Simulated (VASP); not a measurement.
# RbVF3 (Pm-3m) in VASP: single point with r2SCAN

Aim: the single point of RbVF3 with r2SCAN.

Everything below comes from runs of VASP 6.6.1. Logs are shortened: lines on timing, memory, paths and dates and some standing lists are left out, and cuts for length are marked.

### 1 The cell of the first run

The structure is cubic, space group Pm-3m (No. 221). Conventional cell: a = 4.049 Å, b = 4.049 Å, c = 4.049 Å, α = 90.00°, β = 90.00°, γ = 90.00°. Rb (site symmetry m-3m) has 12 F at 2.86 Å and 8 V at 3.51 Å within 3.8 Å. V (site symmetry m-3m) has 6 F at 2.02 Å within 2.7 Å. Within 2.7 Å of F (site symmetry 4/mmm) lie 2 V at 2.02 Å.

### 2 Single point, r2SCAN, collinear spin, ferromagnetic start (13.27 Å³/atom)

Contents of POSCAR:

```
RbVF3
1.0
    4.0486403494      0.0000000000      0.0000000000
    0.0000000000      4.0486403494      0.0000000000
    0.0000000000      0.0000000000      4.0486403494
Rb V F
1 1 3
Direct
    0.0000000000      0.0000000000      0.0000000000
    0.5000000000      0.5000000000      0.5000000000
    0.5000000000      0.5000000000      0.0000000000
    0.0000000000      0.5000000000      0.5000000000
    0.5000000000      0.0000000000      0.5000000000
```

Contents of INCAR.step1:

```
SYSTEM = RbVF3
PREC = Accurate
ENCUT = 660
ISMEAR = 0
SIGMA = 0.02
LREAL = .FALSE.
LASPH = .TRUE.
NELM = 200
ISPIN = 2
MAGMOM = 0 2.5 0 0 0
LMAXMIX = 4
NBANDS = 34
GGA = PE
ALGO = Normal
EDIFF = 1E-5
LWAVE = .TRUE.
LCHARG = .FALSE.
GGA_COMPAT = .FALSE.
```

Contents of INCAR.step2:

```
SYSTEM = RbVF3
PREC = Accurate
ENCUT = 660
EDIFF = 1E-6
ISMEAR = 0
SIGMA = 0.02
LREAL = .FALSE.
LASPH = .TRUE.
NELM = 200
ALGO = Normal
ISIF = 2
LWAVE = .FALSE.
LCHARG = .TRUE.
ISPIN = 2
MAGMOM = 0 2.5 0 0 0
LORBIT = 11
LMAXMIX = 4
METAGGA = R2SCAN
LMIXTAU = .TRUE.
LELF = .TRUE.
LVHAR = .TRUE.
NBANDS = 34
ISTART = 1
GGA_COMPAT = .FALSE.
```

Contents of KPOINTS:

```
regular mesh
0
G
  8 8 8
  0 0 0
```

Potentials or basis: VASP PAW PBE potentials, release 64 (Rb_sv, V_sv, F).

Run with:

```
cat potpaw_PBE.64/Rb_sv/POTCAR potpaw_PBE.64/V_sv/POTCAR potpaw_PBE.64/F/POTCAR > POTCAR
cp INCAR.step1 INCAR
mpirun -np 1 vasp_std > vasp.out
cp INCAR.step2 INCAR
mpirun -np 1 vasp_std > vasp.out
```

OUTCAR:

```text
SYSTEM = RbVF3
   PREC = Accurate
   ENCUT = 660
   EDIFF = 1E-6
   ISMEAR = 0
   LREAL = .FALSE.
   LASPH = .TRUE.
   NELM = 200
   ISIF = 2
   ISPIN = 2
   LORBIT = 11
   METAGGA = R2SCAN
   ISTART = 1

 ion  position               nearest neighbor table
   1  0.000  0.000  0.000-   3 2.86   4 2.86   5 2.86   4 2.86   5 2.86   3 2.86   4 2.86   4 2.86
                             3 2.86   5 2.86   5 2.86   3 2.86   2 3.51   2 3.51   2 3.51   2 3.51
   2  0.500  0.500  0.500-   3 2.02   4 2.02   5 2.02   3 2.02   5 2.02   4 2.02   1 3.51   1 3.51
                             1 3.51   1 3.51   1 3.51   1 3.51   1 3.51   1 3.51
   3  0.500  0.500  0.000-   2 2.02   2 2.02   1 2.86   1 2.86   1 2.86   1 2.86
   4  0.000  0.500  0.500-   2 2.02   2 2.02   1 2.86   1 2.86   1 2.86   1 2.86
   5  0.500  0.000  0.500-   2 2.02   2 2.02   1 2.86   1 2.86   1 2.86   1 2.86

  LATTYP: Found a simple cubic cell.
 ALAT       =     4.0486403494

  Lattice vectors:

 A1 = (   4.0486403494,   0.0000000000,   0.0000000000)
 A2 = (   0.0000000000,   4.0486403494,   0.0000000000)
 A3 = (   0.0000000000,   0.0000000000,   4.0486403494)

Analysis of symmetry for initial positions (statically):
=====================================================================
 Subroutine PRICEL returns:
 Original cell was already a primitive cell.

 Routine SETGRP: Setting up the symmetry group for a
 simple cubic supercell.

 Subroutine GETGRP returns: Found 48 space group operations
 (whereof 48 operations were pure point group operations)
 out of a pool of 48 trial point group operations.

The static configuration has the point symmetry O_h .

Analysis of symmetry for dynamics (positions and initial velocities):
=====================================================================
 Subroutine PRICEL returns:
 Original cell was already a primitive cell.

 Routine SETGRP: Setting up the symmetry group for a
 simple cubic supercell.

 Subroutine GETGRP returns: Found 48 space group operations
 (whereof 48 operations were pure point group operations)
 out of a pool of 48 trial point group operations.

The dynamic configuration has the point symmetry O_h .

Analysis of structural, dynamic, and magnetic symmetry:
=====================================================================
 Subroutine PRICEL returns:
 Original cell was already a primitive cell.

 Routine SETGRP: Setting up the symmetry group for a
 simple cubic supercell.

 Subroutine GETGRP returns: Found 48 space group operations
 (whereof 48 operations were pure point group operations)
 out of a pool of 48 trial point group operations.

The overall configuration has the point symmetry O_h .

 Subroutine INISYM returns: Found 48 space group operations
 (whereof 48 operations are pure point group operations),
 and found     1 'primitive' translations

----------------------------------------------------------------------------------------

                                     Primitive cell

  volume of cell :      66.3632

  direct lattice vectors                    reciprocal lattice vectors
     4.048640349  0.000000000  0.000000000     0.246996501  0.000000000  0.000000000
     0.000000000  4.048640349  0.000000000     0.000000000  0.246996501  0.000000000
     0.000000000  0.000000000  4.048640349     0.000000000  0.000000000  0.246996501

  length of vectors
     4.048640349  4.048640349  4.048640349     0.246996501  0.246996501  0.246996501

  position of ions in fractional coordinates (direct lattice)
     0.000000000  0.000000000  0.000000000
     0.500000000  0.500000000  0.500000000
     0.500000000  0.500000000  0.000000000
     0.000000000  0.500000000  0.500000000
     0.500000000  0.000000000  0.500000000

  ion indices of the primitive-cell ions
   primitive index   ion index
                 1           1
                 2           2
                 3           3
                 4           4
                 5           5

----------------------------------------------------------------------------------------

 KPOINTS: regular mesh

Automatic generation of k-mesh.
 Grid dimensions read from file:
 generate k-points for:    8    8    8

 Generating k-lattice:

  Cartesian coordinates                     Fractional coordinates (reciprocal lattice)
     0.030874563  0.000000000  0.000000000     0.125000000  0.000000000  0.000000000
     0.000000000  0.030874563  0.000000000     0.000000000  0.125000000  0.000000000
     0.000000000  0.000000000  0.030874563     0.000000000  0.000000000  0.125000000

  Length of vectors
     0.030874563  0.030874563  0.030874563

  Shift w.r.t. Gamma in fractional coordinates (k-lattice)
     0.000000000  0.000000000  0.000000000

 Subroutine IBZKPT returns following result:
 ===========================================

 Found     35 irreducible k-points:

 Following reciprocal coordinates:
            Coordinates               Weight
  0.000000  0.000000  0.000000      1.000000
  0.125000  0.000000  0.000000      6.000000
  0.250000  0.000000  0.000000      6.000000
  0.375000  0.000000  0.000000      6.000000
  0.500000  0.000000  0.000000      3.000000
  0.125000  0.125000  0.000000     12.000000
[... 16 lines left out ...]
  0.375000  0.375000  0.125000     24.000000
  0.500000  0.375000  0.125000     24.000000
 [... further k-points ...]
   k-points           NKPTS =     35   k-points in BZ     NKDIM =     35   number of bands    NBANDS=     34
   number of dos      NEDOS =    301   number of ions     NIONS =      5
   total plane-waves  NPLWV =  46656
   dimension x,y,z NGX =    36 NGY =   36 NGZ =   36
   dimension x,y,z NGXF=    72 NGYF=   72 NGZF=   72
   ions per type =               1   1   3
   NGX,Y,Z   is equivalent  to a cutoff of  14.78, 14.78, 14.78 a.u.
   NGXF,Y,Z  is equivalent  to a cutoff of  29.56, 29.56, 29.56 a.u.
 SYSTEM =  RbVF3
   PREC   = accura    normal or accurate (medium, high low for compatibility)
   ISTART =      1    job   : 0-new  1-cont  2-samecut
   ICHARG =      0    charge: 1-file 2-atom 10-const
   ISPIN  =      2    spin polarized calculation?
   LNONCOLLINEAR =      F non collinear calculations
   LSORBIT =      F    spin-orbit coupling
   LASPH  =      T    aspherical Exc in radial PAW
   ENCUT  =  660.0 eV  48.51 Ry    6.96 a.u.   8.48  8.48  8.48*2*pi/ulx,y,z
   NELM   =    200;   NELMIN=  2; NELMDL=  0     # of ELM steps
   EDIFF  = 0.1E-05   stopping-criterion for ELM
   LREAL  =      F    real-space projection
[... 7 lines left out ...]
   TEBEG  =    0.0;   TEEND  =   0.0 temperature during run
   PSTRESS=    0.0 pullay stress
   NELECT =      43.0000    total number of electrons
   NUPDOWN=      -1.0000    fix difference up-down
   EMIN   =  10.00;   EMAX   =-10.00  energy-range for DOS
   EFERMI =   0.00;   METHOD = LEGACY
   ISMEAR =     0;   SIGMA  =   0.02  broadening in eV -4-tet -1-fermi 0-gaus
   EFERMI_NEDOS =   21; number of points for ismear=-14 and -15
   IALGO  =     38    algorithm
   IMIX   =      4    mixing-type and parameters
     AMIX     =   0.40;   BMIX     =  1.00
     AMIX_MAG =   1.60;   BMIX_MAG =  1.00
  volume/ion in A,a.u.               =      13.27        89.57
  Fermi-wavevector in a.u.,A,eV,Ry     =   1.416626  2.677034 27.304558  2.006828
  Thomas-Fermi vector in A             =   2.537941
   LORBIT       =     11    0 simple, 1 ext, 2 COOP (PROOUT), +10 PAW based schemes
   METAGGA = R2SCAN    functional components
   LHFCALC =     F    Hartree Fock is set to
   AEXX    =    0.0000 exact exchange contribution
   IVDW    =     0    specifies the selected vdW correction
   LEPSILON=     F    determine dielectric tensor
   LRPA    =     F    only Hartree local field effects (RPA)
 spin polarized calculation
 Gauss-broadening in eV      SIGMA  =   0.02
  energy-cutoff  :      660.00
  volume of cell :       66.36
 maximum number of plane-waves:      2569
 NGX is ok and might be reduce to    36
   NGX = 17   NGY = 17   NGZ = 17

 number of electron      42.9999976 magnetization       3.0000003

 Free energy of the ion-electron system (eV)
  ---------------------------------------------------
  ext. energy  EPLUGINS =         0.00000000
  ---------------------------------------------------
  free energy    TOTEN  =       -52.57050729 eV

  energy without entropy =      -52.57050729  energy(sigma->0) =      -52.57050729

 E-fermi :   5.3948     XC(G=0): -10.9470

 val. band max:        5.2940342231   @ k =   0.5000   0.5000   0.5000
 cond. band min:       7.3132022294   @ k =   0.0000   0.0000   0.0000
 fundamental gap:      2.0191680063
 Fermi energy:         5.3948007773

 spin component 1

 k-point     1 :       0.0000    0.0000    0.0000
  band No.  band energies     occupation
      1     -62.0329      1.00000
      2     -34.9741      1.00000
      3     -34.9739      1.00000
      4     -34.9737      1.00000
      5     -23.8932      1.00000
      6     -22.1334      1.00000
[... 25 lines left out ...]
     32      16.1658      0.00000
     33      17.3429      0.00000

 k-point     2 :       0.1250    0.0000    0.0000
  band No.  band energies     occupation
      1     -62.0328      1.00000
      2     -34.9814      1.00000
      3     -34.9738      1.00000
      4     -34.9736      1.00000
      5     -23.8686      1.00000
      6     -22.1398      1.00000
[... 25 lines left out ...]
     32      15.7217      0.00000
     33      17.5529      0.00000
[... 754 lines left out ...]
     32      15.9674      0.00000
     33      16.0418      0.00000

 k-point    24 :       0.5000    0.3750    0.1250
  band No.  band energies     occupation
      1     -62.0316      1.00000
      2     -35.0221      1.00000
      3     -35.0145      1.00000
      4     -34.9794      1.00000
      5     -23.6352      1.00000
      6     -22.0821      1.00000
[... 25 lines left out ...]
     32      15.3456      0.00000
     33      16.3030      0.00000

 [... further k-points ...]

 spin component 2

 k-point     1 :       0.0000    0.0000    0.0000
  band No.  band energies     occupation
      1     -58.9013      1.00000
      2     -31.7873      1.00000
      3     -31.7873      1.00000
      4     -31.7873      1.00000
      5     -23.8814      1.00000
      6     -22.0548      1.00000
[... 25 lines left out ...]
     32      17.7003      0.00000
     33      18.0388      0.00000

 k-point     2 :       0.1250    0.0000    0.0000
  band No.  band energies     occupation
      1     -58.9012      1.00000
      2     -31.8003      1.00000
      3     -31.7872      1.00000
      4     -31.7871      1.00000
      5     -23.8571      1.00000
      6     -22.0598      1.00000
[... 25 lines left out ...]
     32      16.8929      0.00000
     33      18.2577      0.00000
[... 754 lines left out ...]
     32      16.4053      0.00000
     33      16.7353      0.00000

 k-point    24 :       0.5000    0.3750    0.1250
  band No.  band energies     occupation
      1     -58.8996      1.00000
      2     -31.8729      1.00000
      3     -31.8601      1.00000
      4     -31.7979      1.00000
      5     -23.6325      1.00000
      6     -21.9932      1.00000
[... 25 lines left out ...]
     32      15.4959      0.00000
     33      16.7831      0.00000

 [... further k-points ...]

 [bands above 33 left out]

------------------------ aborting loop because EDIFF is reached ----------------------------------------

  FORCE on cell =-STRESS in cart. coord.  units (eV):
  Direction    XX          YY          ZZ          XY          YZ          ZX
  --------------------------------------------------------------------------------------
  -------------------------------------------------------------------------------------
  Total        3.9845517      3.9845517      3.9845517      0.0000000      0.0000000     -0.0000000
  in kB       96.1972048     96.1972048     96.1972048      0.0000000      0.0000000     -0.0000000
  external PRESSURE =      96.1972048 kB  Pullay stress =       0.0000000 kB

 VOLUME and BASIS-vectors are now :
 -----------------------------------------------------------------------------
  energy-cutoff  :      660.00
  volume of cell :       66.36
      direct lattice vectors                 reciprocal lattice vectors
     4.048640349  0.000000000  0.000000000     0.246996501  0.000000000  0.000000000
     0.000000000  4.048640349  0.000000000     0.000000000  0.246996501  0.000000000
     0.000000000  0.000000000  4.048640349     0.000000000  0.000000000  0.246996501

 POSITION                                       TOTAL-FORCE (eV/Angst)
 -----------------------------------------------------------------------------------
      0.00000      0.00000      0.00000         0.000000      0.000000      0.000000
      2.02432      2.02432      2.02432         0.000000      0.000000      0.000000
      2.02432      2.02432      0.00000         0.000000      0.000000      0.000000
      0.00000      2.02432      2.02432         0.000000      0.000000      0.000000
      2.02432      0.00000      2.02432         0.000000      0.000000      0.000000
 -----------------------------------------------------------------------------------
    total drift:                                0.000000      0.000000      0.000000

  FREE ENERGIE OF THE ION-ELECTRON SYSTEM (eV)
  ---------------------------------------------------
  free  energy   TOTEN  =       -52.5705072940 eV

  energy  without entropy=      -52.5705072940  energy(sigma->0) =      -52.57050729

 total charge

# of ion       s       p       d       tot
------------------------------------------
    1        1.943   5.424   0.032   7.398
    2        2.136   6.137   3.187  11.459
    3        1.731   4.434   0.000   6.165
    4        1.731   4.434   0.000   6.165
    5        1.731   4.434   0.000   6.165
--------------------------------------------------
tot          9.271  24.862   3.219  37.351

 magnetization (x)

# of ion       s       p       d       tot
------------------------------------------
    1       -0.000  -0.000   0.003   0.002
    2        0.013   0.012   2.662   2.688
    3        0.000   0.028   0.000   0.028
    4        0.000   0.028   0.000   0.028
    5        0.000   0.028   0.000   0.028
--------------------------------------------------
tot          0.014   0.096   2.665   2.775
```

Run time: 19 min. Hardware: 1 thread of Oxide Virtual Turin-like, shared host; peak memory 0.34 GiB.

What came out:

```yaml
Free_energy: -52.5705 eV
Pressure: 9.6 GPa
Band_gap_on_the_k_mesh: 2.02 eV (least direct gap 2.43 eV)
Net_moment: 3.00 μB per cell
Site_moments: Rb +0.00; V +2.69; F +0.03 μB
Valence_electrons_inside_the_program's_atomic_spheres: Rb 7.40; V 11.46; F 6.17
```

Levels at points of the mesh, in eV from the valence-band top:
Spin up:
```
           k point  band 20  band 21  band 22  band 23  band 24  band 25  band 26  band 27
(0.00, 0.00, 0.00)    -6.79    -1.32    -1.32    -1.32     2.02     2.02     2.20     4.21
(0.50, 0.00, 0.00)    -7.11    -1.25    -0.52    -0.52     2.09     3.01     4.64     5.25
(0.50, 0.50, 0.00)    -6.66    -0.52    -0.52    -0.02     2.41     4.34     5.55     6.17
(0.50, 0.50, 0.50)    -6.64     0.00     0.00     0.00     4.34     4.34     4.83     4.83
```
Spin down:
```
           k point  band 16  band 17  band 18  band 19  band 20  band 21  band 22  band 23  band 24  band 25
(0.00, 0.00, 0.00)    -7.12    -7.12    -6.71    -6.71    -6.71     2.62     2.62     2.62     2.68     3.17
(0.50, 0.00, 0.00)    -7.36    -7.26    -7.26    -7.03    -7.03     2.85     3.35     3.61     3.61     4.23
(0.50, 0.50, 0.00)    -7.62    -7.62    -7.02    -7.02    -6.52     3.49     3.49     3.62     4.13     5.50
(0.50, 0.50, 0.50)    -7.66    -7.66    -6.50    -6.50    -6.50     4.23     4.23     4.23     5.14     5.14
```

Caveat: the cell stands under pressure; the PAW data sets were made with another functional, which shifts forces and pressure a little. A k mesh can miss the band edges.
